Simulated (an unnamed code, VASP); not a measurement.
# Cross-check of CeSi2Pd2 between VASP and the unnamed code, part 2 of 3

Aim: how closely do two programs agree when they are given the same cell, functional and k mesh?

VASP 6.6.1 and the unnamed code.

So far: Starting point; VASP: single point, PBE.

In doubt: too few empty bands were carried (step 3), so the values of those runs are not to be relied on; a part-filled 4f shell, where there is one, can sit in one of many states, so energies may not be the lowest and differences between runs may mislead; derivatives with an open 4f shell can jump between states, which bears on forces and vibrations.

### 3. The unnamed code: single point, PBE

Level of this step: the unnamed code beside VASP: Kohn-Sham DFT, plane waves, PBE (unnamed code).

The unnamed code runs on its default PAW (the set named soft_2) files.

The same cell, functional, mesh and smearing now go to the unnamed code, which takes its cutoff from its data sets.

Input file input.yaml:

```yaml
crystal:
  lattice:
    - [-2.1178150268, 2.1178150268, 4.9530901522]
    - [2.1178150268, -2.1178150268, 4.9530901522]
    - [2.1178150268, 2.1178150268, -4.9530901522]
  atoms:
    - { symbol: Ce, position: [0.0, 0.0, 0.0], spin: 1.0 }
    - { symbol: Pd, position: [0.75, 0.25, 0.5] }
    - { symbol: Pd, position: [0.25, 0.75, 0.5] }
    - { symbol: Si, position: [0.38090207, 0.38090207, 0.0] }
    - { symbol: Si, position: [0.61909793, 0.61909793, 0.0] }
hamiltonian:
  xc: pbe
  pseudopotentials: { kind: paw }
magnetization:
  spin_polarized: true
kpoints:
  mp_grid: { grid: [10, 10, 10] }
scf:
  occupations: { method: methfessel_paxton, width: 0.15 }
  n_extra_bands: 7
output:
  forces: true
  stress: true
  eigenvalues: true
```

The run is started by

```
dft run input.yaml --threads 2 --pin off --max-ram 4608MiB --backend cpu --events-out ev --progress --plain --runs-dir out
```

Numbers of over 12 decimals in the logs are rounded to 6 here.

Log:

```text
scf.n_extra_bands = 7 over 28 filled bands (N_el = 56.0): the run solves 35 bands
Engine: dft, aarch64-unknown-linux-gnu
Pseudopotentials: kind: paw
Pseudopotential: Ce, paw, valence charge 12, recommended cutoff 420 eV (normal), Ce.paw
Pseudopotential: Pd, paw, valence charge 18, recommended cutoff 420 eV (normal), Pd.paw
Pseudopotential: Si, paw, valence charge 4, recommended cutoff 420 eV (normal), Si.paw
Functional definition: PBE
  parameter kappa = 0.804
  parameter beta = 0.066725
  exchange = pbe_x(kappa = kappa, mu = beta*pi^2/3)
  correlation = pbe_c(beta = beta)
Crystal: 5 atoms, lattice volume = 88.861 Å³
Basis set: ecut = 420 eV, 1713 PW (Γ), exchange–correlation on 80×80×80 points (8 copies of the dense FFT grid, shifted against one another)
Bands: 35, of which v1, the nominal top of the filled ones, is band 28 counted from 1 (27 counted from 0)
Symmetry: 16 space group operations
Space group: I4/mmm (ITA 139), of the structure as read, at distance tolerance 4.5e-5 Å
Magnetic group: BNS 139.531 (UNI 1191), of the structure as read, at distance tolerance 4.5e-5 Å
k-points: 102 of 1000
Non-local potential: Ce, projectors of the file, l = 0: 3, l = 1: 2, l = 2: 2, l = 3: 3
Non-local potential: Pd, projectors of the file, l = 0: 2, l = 1: 2, l = 2: 2, l = 3: 1
Non-local potential: Si, projectors of the file, l = 0: 2, l = 1: 2, l = 2: 2
PAW form: soft (Blöchl's): semilocal exchange-correlation on the pseudo side does not see the compensation charge
PAW one-centre angular grid: Ce, 590 points (default); XC on 64 Gauss nodes
PAW one-centre angular grid: Pd, 590 points (default); XC on 64 Gauss nodes
PAW one-centre angular grid: Si, 110 points (default); XC on 64 Gauss nodes
Initial density: superposition of atomic densities (chi_scale 0.1, normalization cell, long waves kept (reshape's long-wave potential 0.00 eV rms))
Starting moments: Σ|m| = 1 μB on 1 of 5 sites
Initial wavefunctions: pseudopotential atomic-orbital guess
Functional: x = pbe(κ = 0.804, μ = 0.219515), c = pbe(β = 0.066725)
SCF iter   1: F=—  HF=-21813.223447 eV  |F-HF|=—  |Δ(HF+E_count)|=         —  Δρ=1.46e-1 (↑1.46e-1 ↓1.46e-1)  dr2=1.21e2  dr2_m=3.42e-1  M=0.193 μB ∫|m|=0.364 μB  β_m=0.30  ethr=3.10e-3  ⟨swp⟩=5.0  Hψ=26778  notcnv=0
Mixer restart at iter 1: flushing history
preconditioner: auto → Kerker (q_TF=auto, 2.526 Å⁻¹)  [metal: Δε(μ)=0.004 eV  Ē_g=7.274 eV  σ=0.150 eV  W_gap=0.01  n_scr=30 (ndim 8)  ℏωp=24.3 eV  f_vac=0.001  D(μ)=3.32/eV (n_scr^D=32)]
spin=Collinear: Kerker preconditioning applied to the charge; magnetization (m = ρ↑ − ρ↓) channel mixes plain (no charge-response kernel on spin).
SCF iter   2: F=—  HF=-21798.377061 eV  |F-HF|=—  |Δ(HF+E_count)|=    1.48e1  Δρ=4.88e-2 (↑4.08e-2 ↓4.88e-2)  dr2=6.25e0  dr2_m=1.24e-1  M=0.434 μB ∫|m|=0.463 μB  β_m=0.33  ethr=3.10e-3  ⟨swp⟩=3.9  Hψ=20123  notcnv=0  defer=23
SCF iter   3: F=—  HF=-21797.707281 eV  |F-HF|=—  |Δ(HF+E_count)|=   6.70e-1  Δρ=2.87e-2 (↑2.63e-2 ↓2.87e-2)  dr2=1.66e0  dr2_m=5.55e-2  M=0.358 μB ∫|m|=0.377 μB  β_m=0.58  ethr=3.10e-3  ⟨swp⟩=3.7  Hψ=15421  notcnv=0  defer=7
SCF iter   4: F=—  HF=-21797.346630 eV  |F-HF|=—  |Δ(HF+E_count)|=   3.61e-1  Δρ=9.16e-3 (↑9.16e-3 ↓4.42e-3)  dr2=7.80e-2  dr2_m=2.51e-2  M=0.362 μB ∫|m|=0.450 μB  β_m=0.60  ethr=2.97e-3  ⟨swp⟩=4.1  Hψ=20394  notcnv=1  defer=4
SCF iter   5: F=—  HF=-21797.391496 eV  |F-HF|=—  |Δ(HF+E_count)|=   4.49e-2  Δρ=4.14e-3 (↑4.14e-3 ↓2.46e-3)  dr2=4.52e-2  dr2_m=2.72e-3  M=0.348 μB ∫|m|=0.450 μB  β_m=0.80  ethr=1.39e-4  ⟨swp⟩=2.5  Hψ=15196  notcnv=1
SCF iter   6: F=—  HF=-21797.443364 eV  |F-HF|=—  |Δ(HF+E_count)|=   5.19e-2  Δρ=2.03e-3 (↑2.03e-3 ↓1.48e-3)  dr2=1.14e-2  dr2_m=1.63e-3  M=0.440 μB ∫|m|=0.504 μB  β_m=0.76  ethr=8.07e-5  ⟨swp⟩=2.7  Hψ=13877  notcnv=0
SCF iter   7: F=—  HF=-21797.447112 eV  |F-HF|=—  |Δ(HF+E_count)|=   3.75e-3  Δρ=1.97e-3 (↑1.97e-3 ↓1.64e-3)  dr2=4.20e-3  dr2_m=2.27e-3  M=0.493 μB ∫|m|=0.540 μB  β_m=0.88  ethr=2.04e-5  ⟨swp⟩=2.3  Hψ=13531  notcnv=0
SCF iter   8: F=—  HF=-21797.447656 eV  |F-HF|=—  |Δ(HF+E_count)|=   5.45e-4  Δρ=9.52e-4 (↑5.62e-4 ↓9.52e-4)  dr2=2.50e-4  dr2_m=4.52e-4  M=0.565 μB ∫|m|=0.600 μB  β_m=0.94  ethr=7.50e-6  ⟨swp⟩=2.8  Hψ=13463  notcnv=0
SCF iter   9: F=—  HF=-21797.448040 eV  |F-HF|=—  |Δ(HF+E_count)|=   3.83e-4  Δρ=4.41e-4 (↑4.21e-4 ↓4.41e-4)  dr2=7.96e-5  dr2_m=1.44e-4  M=0.560 μB ∫|m|=0.600 μB  β_m=0.93  ethr=4.46e-7  ⟨swp⟩=2.8  Hψ=13197  notcnv=0
[...]
iteration 10: the input's own smearing fills from here on; a Gaussian of 0.15 eV has filled iterations ahead of it
[...]
SCF iter  14: F=—  HF=-21797.416248 eV  |F-HF|=—  |Δ(HF+E_count)|=   1.77e-4  S|Δr|=    0.00e0  Δρ=1.01e-3 (↑1.01e-3 ↓1.35e-4)  dr2=1.31e-3  dr2_m=1.88e-4  M=0.547 μB ∫|m|=0.602 μB  β_m=0.52  ethr=1.42e-7  ⟨swp⟩=2.4  Hψ=11809  notcnv=0  defer=1  recentre
SCF iter  15: F=—  HF=-21797.416190 eV  |F-HF|=—  |Δ(HF+E_count)|=   5.85e-5  S|Δr|=    0.00e0  Δρ=1.03e-4 (↑1.03e-4 ↓3.65e-5)  dr2=5.83e-6  dr2_m=3.70e-6  M=0.539 μB ∫|m|=0.593 μB  β_m=0.76  ethr=1.42e-7  ⟨swp⟩=2.2  Hψ=11596  notcnv=0
SCF iter  16: F=—  HF=-21797.416729 eV  |F-HF|=—  |Δ(HF+E_count)|=   5.39e-4  S|Δr|=    0.00e0  Δρ=8.50e-5 (↑8.50e-5 ↓2.07e-5)  dr2=1.11e-5  dr2_m=1.17e-6  M=0.538 μB ∫|m|=0.592 μB  β_m=0.71  ethr=1.04e-8  ⟨swp⟩=2.3  Hψ=12494  notcnv=0
SCF iter  17: F=—  HF=-21797.416728 eV  |F-HF|=—  |Δ(HF+E_count)|=   4.73e-7  S|Δr|=    0.00e0  Δρ=9.15e-6 (↑9.15e-6 ↓5.04e-6)  dr2=1.98e-7  dr2_m=1.12e-8  M=0.539 μB ∫|m|=0.593 μB  β_m=0.85  ethr=1.04e-8  ⟨swp⟩=1.4  Hψ=7303  notcnv=0
SCF iter  18: F=—  HF=-21797.416728 eV  |F-HF|=—  |Δ(HF+E_count)|=   1.08e-8  S|Δr|=    0.00e0  Δρ=1.36e-5 (↑1.36e-5 ↓1.38e-6)  dr2=1.99e-7  dr2_m=3.86e-8  M=0.539 μB ∫|m|=0.593 μB  β_m=0.85  ethr=1.79e-10  ⟨swp⟩=5.5  Hψ=28972  notcnv=0
iter 19 did not close the SCF: its close was put off for a magnetic moment that had not settled (scf_convergence_deferred on its scf_iter line)
SCF iter  19: F=-21797.416728 eV  HF=-21797.416728 eV  |F-HF|=4.34e-8  |Δ(HF+E_count)|=   5.85e-9  S|Δr|=    0.00e0  Δρ=6.89e-6 (↑6.89e-6 ↓1.08e-6)  dr2=4.56e-8  dr2_m=1.20e-8  M=0.539 μB ∫|m|=0.593 μB  β_m=0.93  ethr=1.79e-10  ⟨swp⟩=3.0  Hψ=23324  notcnv=0
iter 20 did not close the SCF: its close was put off for a magnetic moment that had not settled (scf_convergence_deferred on its scf_iter line)
SCF iter  20: F=-21797.416728 eV  HF=-21797.416728 eV  |F-HF|=5.51e-9  |Δ(HF+E_count)|=  6.48e-10  S|Δr|=    0.00e0  Δρ=2.61e-6 (↑2.61e-6 ↓4.41e-7)  dr2=5.91e-9  dr2_m=1.83e-9  M=0.539 μB ∫|m|=0.593 μB  β_m=0.96  ethr=8.14e-11  ⟨swp⟩=2.0  Hψ=19177  notcnv=0
SCF iter  21: F=-21797.416728 eV  HF=-21797.416728 eV  |F-HF|=1.54e-9  |Δ(HF+E_count)|=  2.55e-11  S|Δr|=    0.00e0  Δρ=1.10e-6 (↑1.10e-6 ↓1.55e-7)  dr2=1.62e-9  dr2_m=2.40e-10  M=0.539 μB ∫|m|=0.593 μB  ethr=1.05e-11  ⟨swp⟩=2.0  Hψ=19129  notcnv=0
SCF 1 converged in 21 iterations: F = -21797.416728 eV  dr2 = 1.62e-9
  greatest PAW one-centre occupation: 0.999 electrons in one spin orbital (limit 2), on the Pd atom at site 2 (counted from 0), in its partial waves of l = 0
WARN: the highest band holds -5.839e-3 of 1 at k-index 70 (spin ↑), k = (0.2000, 0.2000, 0.3000), in size over the threshold 1e-3 (by scf.eigensolver.empty_state_threshold) — raise scf.n_extra_bands (try 41 bands in all)
the search or the solves at the SCF's close seem to have found levels that the self-consistency loop had missed (the run counts 1). By its estimate they hold under 1e-12 electrons; where the run keeps them, the occupations were computed again with them
this state was not tested for a lower state beside it, because cold or Methfessel-Paxton smearing, or corrected tetrahedra, fill the levels in a way that the test cannot read (fill_not_monotonic; see scf.lower_state_search)
SCF converged after 21 iterations
Magnetization: 0.5390 μB (28.2695 up, 27.7305 down)
Absolute magnetization: 0.5934 μB (∫|ρ↑−ρ↓|, with the PAW one-centre terms)
Spin contamination: 0.0368 ħ² per cell (⟨S²⟩ above its minimum at these occupations)
Per-site moments (μB) at R_I (Å): [(0.520426, 1.327854), (-0.00865101, 1.024353), (-0.00865101, 1.024353), (-0.00263758, 0.973340), (-0.00263758, 0.973340)]
Free energy (F): -21797.416728 eV
Harris-Foulkes:  -21797.416728 eV  (|F-HF|=1.54e-9)
Internal energy: -21797.436291 eV  (E = F + TS)
E sigma→0 (E₀):  -21797.421619 eV
Entropy (-TS):   0.019563 eV (3.913 meV/atom)
Fermi energy:    14.788598 eV
--- Per-component energies (eV) ---
  E_band       = -410.870397
  E_kinetic    = 1485.777392
  E_local      = -5821.379937  (includes V_loc(G=0)·N_el)
  E_nonlocal   = 434.852266
  E_hartree    = 2443.380657
  E_xc         = -676.193084
  E_vxc        = -771.513511  (∫ρ·V_xc dr)
  E_paw        = -14001.624688  (= ΣΔE_a)
  E_vpaw       = -625.369457  (= ΣTr[D̂ρ^β])
  E_aug_tail   = 0.000430  (compensation charges beyond the density's cutoff)
  E_ewald      = -5662.249327
  E_smearing   = 0.019563  (= −TS)
  E_closure    = -0.000000  (closes the sum)
  Σ components = -21797.416728   (vs F -21797.416728, Δ=0.00e0)
--- Forces (eV/Å), atoms counted from 1 ---
  atom   1  Ce    -0.00000000     0.00000000    -0.00000000
  atom   2  Pd     0.00000000    -0.00000000     0.00000000
  atom   3  Pd     0.00000000     0.00000000     0.00000000
  atom   4  Si     0.00000000    -0.00000000     0.11068526
  atom   5  Si     0.00000000     0.00000000    -0.11068526
  max |Σ_I F_I| component: 2.08e-17 eV/Å
--- Stress (GPa, compression-positive) ---
       -0.310134      -0.000000       0.000000
       -0.000000      -0.310134      -0.000000
       -0.000000       0.000000       0.924391
  P = ⅓ Tr σ = 0.1014 GPa (1.014 kbar)
--- Band table (eV; the first three rows and the last of 204) ---
  k-point 0 ↑: bands = [... 24 lower, 13.4380, 13.5293, 13.5293, 14.2015, 14.5895, 14.5895, 14.9102, 15.1329, ... 3 higher]
  k-point 1 ↑: bands = [... 24 lower, 12.5920, 13.7782, 14.0252, 14.0676, 14.5491, 14.7244, 14.9365, 15.1364, ... 3 higher]
  k-point 2 ↑: bands = [... 24 lower, 12.5764, 13.9373, 14.1269, 14.2142, 14.4835, 14.8574, 14.9690, 15.1288, ... 3 higher]
  k-point 101 ↓: bands = [... 24 lower, 13.8958, 13.8958, 15.1970, 15.3119, 15.3119, 15.3311, 15.3448, 15.3776, ... 3 higher]
```

Run time: 60 s. Hardware: 2 threads of Arm Neoverse V2, shared host; peak memory 0.77 GiB.

The run ends at a pressure of 0.10 GPa, with forces up to 0.11 eV/Å.

### 4. Side by side

Known differences besides the PAW data sets themselves: the data sets hold 56 valence electrons in the unnamed code (default PAW (the set named soft_2) files) and 40 in VASP; the cutoff is 420 eV in the unnamed code and 400 eV in VASP; VASP leaves aspherical gradient terms in its spheres out (LASPH is not set), the unnamed code keeps them; site moments are counted in spheres of each program's own size. Total energies have different zeros and are not compared.

Both answers:

```csv
quantity,unnamed code,VASP,difference
pressure (GPa),0.10,-0.33,+0.44
total moment (μB),0.54,0.46,+0.08
moment on Ce1 (μB),0.52,0.43,+0.09
```

Forces (eV/Å; atoms numbered as in POSCAR):

```csv
atom,"unnamed code x, y, z","VASP x, y, z"
Ce1,"0.000, 0.000, 0.000","0.000, 0.000, 0.000"
Pd2,"0.000, 0.000, 0.000","0.000, 0.000, 0.000"
Pd3,"0.000, 0.000, 0.000","0.000, 0.000, 0.000"
Si4,"0.000, 0.000, 0.111","0.000, 0.000, 0.134"
Si5,"0.000, 0.000, -0.111","0.000, 0.000, -0.134"
```

The forces differ by 8.5 meV/Å r.m.s., which is 17.4 % of the r.m.s. force of 0.05 eV/Å (both taken over all components).

### 5. VASP: single point, r2SCAN

With cell and atoms fixed, the geometry can't cause a difference; cores, projectors, grids and the points listed under the comparison can.

Input file INCAR:

```
SYSTEM = CeSi2Pd2
PREC = Accurate
ENCUT = 400
EDIFF = 1E-06
NELM = 150
ISMEAR = 1
SIGMA = 0.15
LREAL = .FALSE.
ALGO = Normal
METAGGA = R2SCAN
LASPH = .TRUE.
NBANDS = 28
ISPIN = 2
MAGMOM = 1 0 0 0 0
LMAXMIX = 6
AMIX = 0.2
BMIX = 1E-04
AMIX_MAG = 0.8
BMIX_MAG = 1E-04
LORBIT = 11
LWAVE = .FALSE.
LCHARG = .FALSE.
KPAR = 4
```

Input file POSCAR:

```
CeSi2Pd2
1.0
   -2.1178150268      2.1178150268      4.9530901522
    2.1178150268     -2.1178150268      4.9530901522
    2.1178150268      2.1178150268     -4.9530901522
Ce Pd Si
1 2 2
Direct
    0.0000000000      0.0000000000      0.0000000000
    0.7500000000      0.2500000000      0.5000000000
    0.2500000000      0.7500000000      0.5000000000
    0.3809020700      0.3809020700      0.0000000000
    0.6190979300      0.6190979300      0.0000000000
```

Input file KPOINTS:

```
Automatic mesh
0
Gamma
10 10 10
0 0 0
```

Potentials, in the order of the species: Ce, Pd and Si (PBE family, release 64).

The run is started by

```
mpirun -np 4 vasp_std
```

Log:

```text
[banner, memory and clock lines left out]
running    4 mpi-ranks, on    1 nodes
[...]
|                                                                             |
|               ----> ADVICE to this user running VASP <----                  |
|                                                                             |
|     You enforced a specific xc type in the INCAR file but a different       |
|     [... a line on the potential file left out ...]
|     I HOPE YOU KNOW WHAT YOU ARE DOING!                                     |
|                                                                             |

 LDA part: xc-table for (None), standard interpolation
 POSCAR, INCAR and KPOINTS ok, starting setup
[...]
entering main loop
       N       E                     dE             d eps       ncg     rms          rms(c)
DAV:   1     0.197509932065E+03    0.19751E+03   -0.14980E+04 11440   0.133E+03
DAV:   2    -0.694229209107E+02   -0.26693E+03   -0.24596E+03 13396   0.283E+02
DAV:   3    -0.109210601949E+03   -0.39788E+02   -0.36859E+02 15824   0.102E+02
DAV:   4    -0.111117902790E+03   -0.19073E+01   -0.18542E+01 17044   0.235E+01
[...]
DAV:  22    -0.990148109906E+02   -0.10917E-05   -0.24162E-05 16084   0.423E-02    0.626E-03
DAV:  23    -0.990148125272E+02   -0.15367E-05   -0.23396E-06 13796   0.120E-02    0.506E-03
DAV:  24    -0.990148127325E+02   -0.20522E-06   -0.11364E-06 10256   0.781E-03
   1 F= -.99014813E+02 E0= -.99014475E+02  d E =-.101287E-02  mag=     0.8646
```

OUTCAR, selected parts (step 5):

```text
  Total       -0.1149881     -0.1149881     -0.2151329      0.0000000     -0.0000000      0.0000000
  in kB       -2.0732476     -2.0732476     -3.8788693      0.0000000     -0.0000000      0.0000000
  external PRESSURE =      -2.6751215 kB  Pullay stress =       0.0000000 kB

 POSITION                                       TOTAL-FORCE (eV/Angst)
 -----------------------------------------------------------------------------------
      0.00000      0.00000      0.00000        -0.000000     -0.000000      0.000000
      0.00000      2.11782      2.47655        -0.000000     -0.000000      0.000000
      2.11782      0.00000      2.47655        -0.000000     -0.000000      0.000000
      0.00000      0.00000      3.77328         0.000000      0.000000     -0.004544
      0.00000      0.00000      6.13290        -0.000000     -0.000000      0.004544
 -----------------------------------------------------------------------------------
    total drift:                                0.000000     -0.000000     -0.000000

  FREE ENERGIE OF THE ION-ELECTRON SYSTEM (eV)
  ---------------------------------------------------
  free  energy   TOTEN  =       -99.0148127325 eV

  energy  without entropy=      -99.0137998631  energy(sigma->0) =      -99.01447511

 magnetization (x)
# of ion       s       p       d       f       tot
--------------------------------------------------
    1        0.002  -0.011   0.019   0.805   0.815
    2       -0.001   0.003  -0.003   0.000  -0.001
    3       -0.001   0.003  -0.003   0.000  -0.001
    4       -0.002  -0.001   0.000   0.000  -0.003
    5       -0.002  -0.001   0.000   0.000  -0.003
--------------------------------------------------
tot         -0.004  -0.008   0.013   0.805   0.806

[... 2 parts as in an earlier step ...]

[... 1 further part left out ...]
[key lines of the parts left out:]
E-fermi :   9.2185
```

SCAN-type functionals tend to overstate the moments of itinerant magnets.

### 6. The unnamed code: single point, r2SCAN

The same cell, functional, mesh and smearing now go to the unnamed code, which takes its cutoff from its data sets.

Changes to input.yaml since step 3:

```diff
@@ -12,3 +12,3 @@
 hamiltonian:
-  xc: pbe
+  xc: r2scan
   pseudopotentials: { kind: paw }
@@ -25 +25,5 @@
   eigenvalues: true
+  write_density: true
+  write_potential: true
+  elf: true
+  volumetric_format: npy
```

The run is started by

```
dft run input.yaml --threads 2 --pin off --max-ram 4608MiB --backend cpu --events-out ev --progress --plain --runs-dir out
```

Log:

```text
[...]
Crystal: 5 atoms, lattice volume = 88.861 Å³
Basis set: ecut = 500 eV, 2259 PW (Γ), exchange–correlation on 180×180×180 points (64 copies of the dense FFT grid, shifted against one another)
Bands: 35, of which v1, the nominal top of the filled ones, is band 28 counted from 1 (27 counted from 0)
Symmetry: 16 space group operations
[...]
k-point 1 ↑: bands = [... 24 lower, 12.4682, 13.7235, 13.9557, 14.0887, 14.6450, 14.7393, 15.0492, 15.5463, ... 3 higher]
  k-point 2 ↑: bands = [... 24 lower, 12.4764, 13.9016, 14.1101, 14.1494, 14.5335, 14.6742, 15.2491, 15.5451, ... 3 higher]
  k-point 101 ↓: bands = [... 24 lower, 13.8693, 13.8693, 15.2842, 15.6340, 16.0653, 16.0653, 16.1505, 16.2098, ... 3 higher]
[key lines of the parts left out:]
SCF converged after 26 iterations
Magnetization: 0.8609 μB (28.4305 up, 27.5695 down)
Free energy (F): -21844.035225 eV
Fermi energy:    14.784071 eV
P = ⅓ Tr σ = -0.1006 GPa (-1.006 kbar)
```

The job ended after 2 min (2 threads; peak memory 1.3 GiB).

The run ends at a pressure of -0.10 GPa, with forces up to 0.028 eV/Å.

### 7. Comparison

What differs besides the data sets and the points named for the pairs above, as far as they apply: VASP keeps PBE cores, the unnamed code makes them for the functional; the cutoff is 500 eV in the unnamed code and 400 eV in VASP. Total energies have different zeros and are not compared.

The two programs side by side:

```csv
quantity,unnamed code,VASP,difference
pressure (GPa),-0.10,-0.27,+0.17
total moment (μB),0.86,0.86,0.00
moment on Ce1 (μB),0.83,0.81,+0.01
```

At this near-relaxed geometry the largest component of a force difference is 24 meV/Å. The unnamed code's pressure holds a Pulay correction of 0.10 GPa; VASP's holds none.

[end of part 2 of 3]

[Lines on the potential files, build, host, timing and source positions are cut from VASP's logs without a mark.]

[Logs are printed without paths, hosts, clocks, repeated set-up lines and the standing remarks that a program may print on its own settings, such as how far it seeks lower states.]

[Hosts, paths, dates, database ids (printed as entryN), source tags and the programs' standing remarks are cut or masked in the printed files.]
